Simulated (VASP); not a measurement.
# NaTiO3 (Pm-3m) in VASP: single point with PBEsol

Aim: the single point of NaTiO3 with PBEsol.

Everything below comes from runs of VASP 6.6.1. Logs are shortened: lines on timing, memory, paths and dates and some standing lists are left out, and cuts for length are marked.

**1. The cell of the first run**

It takes space group Pm-3m (No. 221, cubic). The conventional cell has a = 3.902 Å, b = 3.902 Å, c = 3.902 Å, α = 90.00°, β = 90.00°, γ = 90.00°. Na (site symmetry m-3m) has 12 O at 2.76 Å and 8 Ti at 3.38 Å within 3.6 Å. Ti (site symmetry m-3m) has 6 O at 1.95 Å within 2.6 Å. O (site symmetry 4/mmm) has 2 Ti at 1.95 Å within 2.6 Å.

**2. Single point, PBEsol**

Contents of INCAR:

```
SYSTEM = NaTiO3
ALGO = Normal
EDIFF = 1E-7
ENCUT = 520
GGA = PS
ISIF = 2
ISMEAR = 1
LASPH = .True.
LCHARG = .False.
LREAL = .False.
LWAVE = .False.
NBANDS = 26
NELM = 100
PREC = Accurate
SIGMA = 0.1
```

Contents of KPOINTS:

```
k-points
0
Gamma
  7 7 7
  0 0 0
```

Contents of POSCAR:

```
NaTiO3
1.0
    3.9023330000      0.0000000000      0.0000000000
    0.0000000000      3.9023330000      0.0000000000
    0.0000000000      0.0000000000      3.9023330000
Na Ti O
1 1 3
Direct
    0.0000000000      0.0000000000      0.0000000000
    0.5000000000      0.5000000000      0.5000000000
    0.5000000000      0.5000000000      0.0000000000
    0.5000000000      0.0000000000      0.5000000000
    0.0000000000      0.5000000000      0.5000000000
```

Potentials or basis: VASP PAW PBE potentials, release 64 (Na_pv, Ti_sv, O).

Command:

```console
$ cat potpaw_PBE.64/Na_pv/POTCAR potpaw_PBE.64/Ti_sv/POTCAR potpaw_PBE.64/O/POTCAR > POTCAR
$ mpirun -np 1 vasp_std > vasp.out
```

OUTCAR:

```text
SYSTEM = NaTiO3
   EDIFF = 1E-7
   ENCUT = 520
   GGA = PS
   ISIF = 2
   ISMEAR = 1
   LASPH = .True.
   LREAL = .False.
   NELM = 100
   PREC = Accurate

 ion  position               nearest neighbor table
   1  0.000  0.000  0.000-
   2  0.500  0.500  0.500-   3 1.95   4 1.95   5 1.95   3 1.95   4 1.95   5 1.95
   3  0.500  0.500  0.000-   2 1.95   2 1.95
   4  0.500  0.000  0.500-   2 1.95   2 1.95
   5  0.000  0.500  0.500-   2 1.95   2 1.95

  LATTYP: Found a simple cubic cell.
 ALAT       =     3.9023330000

  Lattice vectors:

 A1 = (   3.9023330000,   0.0000000000,   0.0000000000)
 A2 = (   0.0000000000,   3.9023330000,   0.0000000000)
 A3 = (   0.0000000000,   0.0000000000,   3.9023330000)

Analysis of symmetry for initial positions (statically):
=====================================================================
 Subroutine PRICEL returns:
 Original cell was already a primitive cell.

 Routine SETGRP: Setting up the symmetry group for a
 simple cubic supercell.

 Subroutine GETGRP returns: Found 48 space group operations
 (whereof 48 operations were pure point group operations)
 out of a pool of 48 trial point group operations.

The static configuration has the point symmetry O_h .

Analysis of symmetry for dynamics (positions and initial velocities):
=====================================================================
 Subroutine PRICEL returns:
 Original cell was already a primitive cell.

 Routine SETGRP: Setting up the symmetry group for a
 simple cubic supercell.

 Subroutine GETGRP returns: Found 48 space group operations
 (whereof 48 operations were pure point group operations)
 out of a pool of 48 trial point group operations.

The dynamic configuration has the point symmetry O_h .

 Subroutine INISYM returns: Found 48 space group operations
 (whereof 48 operations are pure point group operations),
 and found     1 'primitive' translations

----------------------------------------------------------------------------------------

                                     Primitive cell

  volume of cell :      59.4255
[... 84 lines left out ...]
   ISPIN  =      1    spin polarized calculation?
   LNONCOLLINEAR =      F non collinear calculations
   LSORBIT =      F    spin-orbit coupling
   LASPH  =      T    aspherical Exc in radial PAW
   ENCUT  =  520.0 eV  38.22 Ry    6.18 a.u.   7.26  7.26  7.26*2*pi/ulx,y,z
   NELM   =    100;   NELMIN=  2; NELMDL= -5     # of ELM steps
   EDIFF  = 0.1E-06   stopping-criterion for ELM
   LREAL  =      F    real-space projection
   EDIFFG = 0.1E-05   stopping-criterion for IOM
   NSW    =      0    number of steps for IOM
   IBRION =     -1    ionic relax: 0-MD 1-quasi-New 2-CG
   NFREE  =      0    steps in history (QN), initial steepest desc. (CG)
   ISIF   =      2    stress and relaxation
   ISYM   =      2    0-nonsym 1-usesym 2-fastsym
   POTIM  = 0.5000    time-step for ionic-motion
   TEBEG  =    0.0;   TEEND  =   0.0 temperature during run
   PSTRESS=    0.0 pullay stress
   NELECT =      37.0000    total number of electrons
   NUPDOWN=      -1.0000    fix difference up-down
   EMIN   =  10.00;   EMAX   =-10.00  energy-range for DOS
   EFERMI =   0.00;   METHOD = LEGACY
   ISMEAR =     1;   SIGMA  =   0.10  broadening in eV -4-tet -1-fermi 0-gaus
   EFERMI_NEDOS =   21; number of points for ismear=-14 and -15
   IALGO  =     38    algorithm
   IMIX   =      4    mixing-type and parameters
     AMIX     =   0.40;   BMIX     =  1.00
     AMIX_MAG =   1.60;   BMIX_MAG =  1.00
  volume/ion in A,a.u.               =      11.89        80.20
  Fermi-wavevector in a.u.,A,eV,Ry     =   1.397927  2.641698 26.588494  1.954199
  Thomas-Fermi vector in A             =   2.521135
   LORBIT       =      0    0 simple, 1 ext, 2 COOP (PROOUT), +10 PAW based schemes
   GGA     = PS    functional components
   LHFCALC =     F    Hartree Fock is set to
   AEXX    =    0.0000 exact exchange contribution
   IVDW    =     0    specifies the selected vdW correction
   LEPSILON=     F    determine dielectric tensor
   LRPA    =     F    only Hartree local field effects (RPA)
 non-spin polarized calculation
 Methfessel and Paxton  Order N= 1 SIGMA  =   0.10
  energy-cutoff  :      520.00
  volume of cell :       59.43
 maximum number of plane-waves:      1614
 NGX is ok and might be reduce to    30
   NGX = 15   NGY = 15   NGZ = 15

 number of electron      37.0000026 magnetization

 Free energy of the ion-electron system (eV)
  ---------------------------------------------------
  ext. energy  EPLUGINS =         0.00000000
  ---------------------------------------------------
  free energy    TOTEN  =       -36.70566301 eV

  energy without entropy =      -36.69982154  energy(sigma->0) =      -36.70371585

 E-fermi :   1.9080     XC(G=0): -10.4729

 val. band max:        1.8918062551   @ k =   0.4286   0.4286   0.2857
 cond. band min:       1.9185831730   @ k =   0.4286   0.2857   0.0000
 fundamental gap:      0.0267769178
 Fermi energy:         1.9080321036

 k-point     1 :       0.0000    0.0000    0.0000
  band No.  band energies     occupation
      1     -53.9009      2.00000
      2     -30.2488      2.00000
      3     -30.2488      2.00000
      4     -30.2488      2.00000
      5     -19.1921      2.00000
      6     -19.1921      2.00000
[... 569 lines left out ...]
     25      10.4609      0.00000
     26      13.6909      0.00000

------------------------ aborting loop because EDIFF is reached ----------------------------------------

  FORCE on cell =-STRESS in cart. coord.  units (eV):
  Direction    XX          YY          ZZ          XY          YZ          ZX
  --------------------------------------------------------------------------------------
  -------------------------------------------------------------------------------------
  Total       -2.1394720     -2.1394720     -2.1394720     -0.0000000     -0.0000000      0.0000000
  in kB      -57.6825191    -57.6825191    -57.6825191     -0.0000000     -0.0000000      0.0000000
  external PRESSURE =     -57.6825191 kB  Pullay stress =       0.0000000 kB

 VOLUME and BASIS-vectors are now :
 -----------------------------------------------------------------------------
  energy-cutoff  :      520.00
  volume of cell :       59.43
      direct lattice vectors                 reciprocal lattice vectors
     3.902333000  0.000000000  0.000000000     0.256256962  0.000000000  0.000000000
     0.000000000  3.902333000  0.000000000     0.000000000  0.256256962  0.000000000
     0.000000000  0.000000000  3.902333000     0.000000000  0.000000000  0.256256962

 POSITION                                       TOTAL-FORCE (eV/Angst)
 -----------------------------------------------------------------------------------
      0.00000      0.00000      0.00000         0.000000      0.000000      0.000000
      1.95117      1.95117      1.95117         0.000000      0.000000      0.000000
      1.95117      1.95117      0.00000         0.000000      0.000000      0.000000
      1.95117      0.00000      1.95117         0.000000      0.000000      0.000000
      0.00000      1.95117      1.95117         0.000000      0.000000      0.000000
 -----------------------------------------------------------------------------------
    total drift:                                0.000000      0.000000     -0.000000

  FREE ENERGIE OF THE ION-ELECTRON SYSTEM (eV)
  ---------------------------------------------------
  free  energy   TOTEN  =       -36.7056630112 eV

  energy  without entropy=      -36.6998215392  energy(sigma->0) =      -36.70371585
```

stdout:

```text
POSCAR found type information on POSCAR NaTiO
 POSCAR found :  3 types and       5 ions
 scaLAPACK will be used
 -----------------------------------------------------------------------------
|                                                                             |
|                                                                             |
|     You enforced a specific xc type in the INCAR file but a different       |
|     I HOPE YOU KNOW WHAT YOU ARE DOING!                                     |
|                                                                             |
 -----------------------------------------------------------------------------

 LDA part: xc-table for (Slater+PW92), standard interpolation
 POSCAR, INCAR and KPOINTS ok, starting setup
 FFT: planning ... GRIDC
 FFT: planning ... GRID_SOFT
 FFT: planning ... GRID
 WAVECAR not read
 entering main loop
```

Wall time 50 s (1 thread of Intel Xeon Platinum 8488C (Sapphire Rapids), shared host); peak memory 0.18 GiB.

What came out:

* Free energy: -36.7057 eV
* Pressure: -5.8 GPa
* Band gap on the k mesh: zero (an odd number of electrons rules out a gap without spin polarisation)

Levels at points of the mesh, in eV from the Fermi level:
```csv
k point,band 17,band 18,band 19,band 20,band 21,band 22
"(0.00, 0.00, 0.00)",-0.14,-0.14,-0.14,2.52,2.52,2.52
```

Caveat: the pressure is far from zero, so the cell isn’t at rest at this level; the potentials were made for another functional, which shifts forces and pressure; an odd number of electrons without spin polarisation forces a metal; a magnetic or distorted state may lie lower; semilocal functionals often make such compounds metallic where correlation or magnetic order opens a gap, which also shifts bond lengths.
